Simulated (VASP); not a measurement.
# BaNi2P2 (I4/mmm) in VASP: single point with PBEsol

Aim: the single point of BaNi2P2 with PBEsol.

Program: VASP 6.6.1. These are calculated values, not measurements. Logs are shortened: lines on timing, memory, paths and dates and some standing lists are left out, and cuts for length are marked.

### Step 1. The cell of the first run

It takes space group I4/mmm (No. 139, tetragonal). The conventional cell has a = 3.909 Å, b = 3.909 Å, c = 12.082 Å, α = 90.00°, β = 90.00°, γ = 90.00°. Within 4.4 Å of Ba (site symmetry 4/mmm) lie 10 P at 3.38 to 4.10 Å and 8 Ni at 3.60 Å and 4 Ba at 3.91 Å. Ni (site symmetry -4m2) has 4 P at 2.23 Å and 4 Ni at 2.76 Å within 3.0 Å. P (site symmetry 4mm) has 4 Ni at 2.23 Å within 3.0 Å.

### Step 2. Single point, PBEsol

File INCAR:

```
SYSTEM = BaNi2P2
ALGO = Normal
EDIFF = 1E-6
ENCUT = 600
GGA = PS
GGA_COMPAT = .False.
ISIF = 2
ISMEAR = 0
LASPH = .True.
LCHARG = .False.
LREAL = .False.
LWAVE = .False.
NBANDS = 28
NELM = 120
PREC = Accurate
SIGMA = 0.1
```

File KPOINTS:

```
k-points
0
Gamma
  6 6 6
  0 0 0
```

File POSCAR:

```
BaNi2P2
1.0
   -1.9547469421      1.9547469421      6.0411301560
    1.9547469421     -1.9547469421      6.0411301560
    1.9547469421      1.9547469421     -6.0411301560
Ba Ni P
1 2 2
Direct
    0.0000000000      0.0000000000      0.0000000000
    0.7500000000      0.2500000000      0.5000000000
    0.2500000000      0.7500000000      0.5000000000
    0.6607701300      0.6607701300      0.0000000000
    0.3392298700      0.3392298700      0.0000000000
```

Potentials or basis: VASP PAW PBE potentials, release 64 (Ba_sv, Ni, P).

The run is started by

```bash
$ cat potpaw_PBE.64/Ba_sv/POTCAR potpaw_PBE.64/Ni/POTCAR potpaw_PBE.64/P/POTCAR > POTCAR
$ mpirun -np 1 vasp_std > vasp.out
```

OUTCAR:

```text
SYSTEM = BaNi2P2
   EDIFF = 1E-6
   ENCUT = 600
   GGA = PS
   ISIF = 2
   ISMEAR = 0
   LASPH = .True.
   LREAL = .False.
   NELM = 120
   PREC = Accurate

 ion  position               nearest neighbor table
   1  0.000  0.000  0.000-   4 3.38   5 3.38   4 3.38   5 3.38   4 3.38   5 3.38   5 3.38   4 3.38
                             2 3.60   3 3.60   2 3.60   3 3.60   2 3.60   2 3.60   3 3.60   3 3.60
   2  0.750  0.250  0.500-   4 2.23   5 2.23   5 2.23   4 2.23   3 2.76   3 2.76   3 2.76   3 2.76
                             1 3.60   1 3.60   1 3.60   1 3.60
   3  0.250  0.750  0.500-   4 2.23   5 2.23   5 2.23   4 2.23   2 2.76   2 2.76   2 2.76   2 2.76
                             1 3.60   1 3.60   1 3.60   1 3.60
   4  0.661  0.661  0.000-   2 2.23   3 2.23   3 2.23   2 2.23   1 3.38   1 3.38   1 3.38   1 3.38

   5  0.339  0.339  0.000-   2 2.23   3 2.23   3 2.23   2 2.23   1 3.38   1 3.38   1 3.38   1 3.38

  LATTYP: Found a body centered tetragonal cell.
 ALAT       =     3.9094938842
 C/A-ratio  =     3.0904921890

  Lattice vectors:

 A1 = (  -1.9547469421,   1.9547469421,   6.0411301560)
 A2 = (   1.9547469421,  -1.9547469421,   6.0411301560)
 A3 = (   1.9547469421,   1.9547469421,  -6.0411301560)

Analysis of symmetry for initial positions (statically):
=====================================================================
 Subroutine PRICEL returns:
 Original cell was already a primitive cell.

 Routine SETGRP: Setting up the symmetry group for a
 body centered tetragonal supercell.

 Subroutine GETGRP returns: Found 16 space group operations
 (whereof 16 operations were pure point group operations)
 out of a pool of 16 trial point group operations.

The static configuration has the point symmetry D_4h.

Analysis of symmetry for dynamics (positions and initial velocities):
=====================================================================
 Subroutine PRICEL returns:
 Original cell was already a primitive cell.

 Routine SETGRP: Setting up the symmetry group for a
 body centered tetragonal supercell.

 Subroutine GETGRP returns: Found 16 space group operations
 (whereof 16 operations were pure point group operations)
 out of a pool of 16 trial point group operations.

The dynamic configuration has the point symmetry D_4h.

 Subroutine INISYM returns: Found 16 space group operations
 (whereof 16 operations are pure point group operations),
 and found     1 'primitive' translations

----------------------------------------------------------------------------------------

                                     Primitive cell

  volume of cell :      92.3335

  direct lattice vectors                    reciprocal lattice vectors
    -1.954746942  1.954746942  6.041130156     0.000000000  0.255787585  0.082765970
     1.954746942 -1.954746942  6.041130156     0.255787585  0.000000000  0.082765970
     1.954746942  1.954746942 -6.041130156     0.255787585  0.255787585  0.000000000

  length of vectors
     6.643592761  6.643592761  6.643592761     0.268844741  0.268844741  0.361738272

  position of ions in fractional coordinates (direct lattice)
     0.000000000  0.000000000  0.000000000
     0.750000000  0.250000000  0.500000000
     0.250000000  0.750000000  0.500000000
     0.660770130  0.660770130  0.000000000
     0.339229870  0.339229870  0.000000000

  ion indices of the primitive-cell ions
   primitive index   ion index
                 1           1
                 2           2
                 3           3
                 4           4
                 5           5

----------------------------------------------------------------------------------------

 KPOINTS: k-points

Automatic generation of k-mesh.
 Grid dimensions read from file:
 generate k-points for:    6    6    6

 Generating k-lattice:

  Cartesian coordinates                     Fractional coordinates (reciprocal lattice)
     0.000000000  0.042631264  0.013794328     0.166666667  0.000000000  0.000000000
     0.042631264  0.000000000  0.013794328     0.000000000  0.166666667  0.000000000
     0.042631264  0.042631264  0.000000000     0.000000000  0.000000000  0.166666667

  Length of vectors
     0.044807457  0.044807457  0.060289712

  Shift w.r.t. Gamma in fractional coordinates (k-lattice)
     0.000000000  0.000000000  0.000000000

 Subroutine IBZKPT returns following result:
 ===========================================

 Found     30 irreducible k-points:

 Following reciprocal coordinates:
            Coordinates               Weight
  0.000000  0.000000  0.000000      1.000000
  0.166667  0.000000  0.000000      8.000000
  0.333333  0.000000 -0.000000      8.000000
  0.500000  0.000000 -0.000000      4.000000
  0.166667  0.166667 -0.000000      8.000000
  0.333333  0.166667 -0.000000     16.000000
[... 16 lines left out ...]
 -0.333333 -0.333333  0.166667      8.000000
 -0.166667 -0.333333  0.166667      8.000000
 [... further k-points ...]
   k-points           NKPTS =     30   k-points in BZ     NKDIM =     30   number of bands    NBANDS=     28
   number of dos      NEDOS =    301   number of ions     NIONS =      5
   total plane-waves  NPLWV = 157464
   dimension x,y,z NGX =    54 NGY =   54 NGZ =   54
   dimension x,y,z NGXF=   108 NGYF=  108 NGZF=  108
   ions per type =               1   2   2
   NGX,Y,Z   is equivalent  to a cutoff of  13.51, 13.51, 13.51 a.u.
   NGXF,Y,Z  is equivalent  to a cutoff of  27.03, 27.03, 27.03 a.u.
 SYSTEM =  BaNi2P2
   PREC   = accura    normal or accurate (medium, high low for compatibility)
   ISTART =      0    job   : 0-new  1-cont  2-samecut
   ICHARG =      2    charge: 1-file 2-atom 10-const
   ISPIN  =      1    spin polarized calculation?
   LNONCOLLINEAR =      F non collinear calculations
   LSORBIT =      F    spin-orbit coupling
   LASPH  =      T    aspherical Exc in radial PAW
   ENCUT  =  600.0 eV  44.10 Ry    6.64 a.u.  13.27 13.27 13.27*2*pi/ulx,y,z
   NELM   =    120;   NELMIN=  2; NELMDL= -5     # of ELM steps
   EDIFF  = 0.1E-05   stopping-criterion for ELM
   LREAL  =      F    real-space projection
   EDIFFG = 0.1E-04   stopping-criterion for IOM
   NSW    =      0    number of steps for IOM
   IBRION =     -1    ionic relax: 0-MD 1-quasi-New 2-CG
   NFREE  =      0    steps in history (QN), initial steepest desc. (CG)
   ISIF   =      2    stress and relaxation
   ISYM   =      2    0-nonsym 1-usesym 2-fastsym
   POTIM  = 0.5000    time-step for ionic-motion
   TEBEG  =    0.0;   TEEND  =   0.0 temperature during run
   PSTRESS=    0.0 pullay stress
   NELECT =      40.0000    total number of electrons
   NUPDOWN=      -1.0000    fix difference up-down
   EMIN   =  10.00;   EMAX   =-10.00  energy-range for DOS
   EFERMI =   0.00;   METHOD = LEGACY
   ISMEAR =     0;   SIGMA  =   0.10  broadening in eV -4-tet -1-fermi 0-gaus
   EFERMI_NEDOS =   21; number of points for ismear=-14 and -15
   IALGO  =     38    algorithm
   IMIX   =      4    mixing-type and parameters
     AMIX     =   0.40;   BMIX     =  1.00
     AMIX_MAG =   1.60;   BMIX_MAG =  1.00
  volume/ion in A,a.u.               =      18.47       124.62
  Fermi-wavevector in a.u.,A,eV,Ry     =   1.238725  2.340852 20.877335  1.534441
  Thomas-Fermi vector in A             =   2.373239
   LORBIT       =      0    0 simple, 1 ext, 2 COOP (PROOUT), +10 PAW based schemes
   GGA     = PS    functional components
   LHFCALC =     F    Hartree Fock is set to
   AEXX    =    0.0000 exact exchange contribution
   IVDW    =     0    specifies the selected vdW correction
   LEPSILON=     F    determine dielectric tensor
   LRPA    =     F    only Hartree local field effects (RPA)
 non-spin polarized calculation
 Gauss-broadening in eV      SIGMA  =   0.10
  energy-cutoff  :      600.00
  volume of cell :       92.33
 maximum number of plane-waves:      3099
 NGX is ok and might be reduce to    54
   NGX = 27   NGY = 27   NGZ = 27

 number of electron      40.0000001 magnetization

 Free energy of the ion-electron system (eV)
  ---------------------------------------------------
  ext. energy  EPLUGINS =         0.00000000
  ---------------------------------------------------
  free energy    TOTEN  =       -30.08673449 eV

  energy without entropy =      -30.06790568  energy(sigma->0) =      -30.07732009

 E-fermi :   6.3103     XC(G=0): -10.7739

 val. band max:        6.3019954762   @ k =   0.3333   0.0000  -0.0000
 cond. band min:       6.3114344679   @ k =  -0.1667   0.1667   0.1667
 fundamental gap:      0.0094389917
 Fermi energy:         6.3103154924

 k-point     1 :       0.0000    0.0000    0.0000
  band No.  band energies     occupation
      1     -21.5237      2.00000
      2      -7.0448      2.00000
      3      -6.4422      2.00000
      4      -6.4422      2.00000
      5      -6.1400      2.00000
      6      -3.6553      2.00000
[... 20 lines left out ...]
     27      10.3706      0.00000
     28      11.4110      0.00000

 k-point     2 :       0.1667    0.0000    0.0000
  band No.  band energies     occupation
      1     -21.5048      2.00000
      2      -7.0205      2.00000
      3      -6.8299      2.00000
      4      -6.4164      2.00000
      5      -5.7043      2.00000
      6      -3.7995      2.00000
[... 20 lines left out ...]
     27      11.2691      0.00000
     28      11.4069      0.00000

 k-point     3 :       0.3333    0.0000   -0.0000
  band No.  band energies     occupation
      1     -21.4664      2.00000
      2      -7.3512      2.00000
      3      -6.8535      2.00000
      4      -6.3640      2.00000
      5      -5.0695      2.00000
      6      -4.1303      2.00000
[... 616 lines left out ...]
      3      -6.7933      2.00000
      4      -6.6459      2.00000
      5      -5.1586      2.00000
      6      -3.9435      2.00000
[... 20 lines left out ...]
     27      11.2720      0.00000
     28      11.6118      0.00000

 k-point    24 :      -0.1667   -0.3333    0.1667
  band No.  band energies     occupation
      1     -21.5045      2.00000
      2      -7.2080      2.00000
      3      -6.7814      2.00000
      4      -6.4165      2.00000
      5      -5.4322      2.00000
      6      -3.9023      2.00000
[... 20 lines left out ...]
     27      10.9511      0.00000
     28      11.4090      0.00000

 [... further k-points ...]

------------------------ aborting loop because EDIFF is reached ----------------------------------------

  FORCE on cell =-STRESS in cart. coord.  units (eV):
  Direction    XX          YY          ZZ          XY          YZ          ZX
  --------------------------------------------------------------------------------------
  -------------------------------------------------------------------------------------
  Total       -1.1699168     -1.1699168     -1.5862607      0.0000000     -0.0000000      0.0000000
  in kB      -20.3004785    -20.3004785    -27.5249079      0.0000000     -0.0000000      0.0000000
  external PRESSURE =     -22.7086217 kB  Pullay stress =       0.0000000 kB

 VOLUME and BASIS-vectors are now :
 -----------------------------------------------------------------------------
  energy-cutoff  :      600.00
  volume of cell :       92.33
      direct lattice vectors                 reciprocal lattice vectors
    -1.954746942  1.954746942  6.041130156     0.000000000  0.255787585  0.082765970
     1.954746942 -1.954746942  6.041130156     0.255787585  0.000000000  0.082765970
     1.954746942  1.954746942 -6.041130156     0.255787585  0.255787585  0.000000000

 POSITION                                       TOTAL-FORCE (eV/Angst)
 -----------------------------------------------------------------------------------
      0.00000      0.00000      0.00000        -0.000000     -0.000000      0.000000
     -0.00000      1.95475      3.02057        -0.000000     -0.000000      0.000000
      1.95475     -0.00000      3.02057        -0.000000     -0.000000      0.000000
      0.00000      0.00000      7.98360         0.000000      0.000000     -0.075141
      0.00000      0.00000      4.09866        -0.000000     -0.000000      0.075141
 -----------------------------------------------------------------------------------
    total drift:                               -0.000000      0.000000      0.000000

  FREE ENERGIE OF THE ION-ELECTRON SYSTEM (eV)
  ---------------------------------------------------
  free  energy   TOTEN  =       -30.0867344945 eV

  energy  without entropy=      -30.0679056791  energy(sigma->0) =      -30.07732009
```

Run time: 5 min. Hardware: 1 thread of Intel Xeon (Emerald Rapids), shared host; peak memory 0.42 GiB.

What came out:

```yaml
Free_energy: -30.0867 eV
Pressure: -2.3 GPa
Largest_force: 0.075 eV/Å
Band_gap_on_the_k_mesh: zero (bands 20 and 21 overlap by 1.37 eV)
```

Forces in eV/Å, atoms in the order of the input:
```
Ba   0.000  0.000  0.000
Ni   0.000  0.000  0.000
Ni   0.000  0.000  0.000
P    0.000  0.000 -0.075
P    0.000  0.000  0.075
```

Stress tensor (GPa, compression positive):
```
-2.03  0.00  0.00
 0.00 -2.03  0.00
 0.00  0.00 -2.75
```

Caveat: the PAW data sets were made with another functional, which shifts forces and pressure a little; spin-orbit coupling is left out, which moves the levels of the heavy elements. Spin polarisation is off, so any magnetic state and its effect on volume and gap are missing.
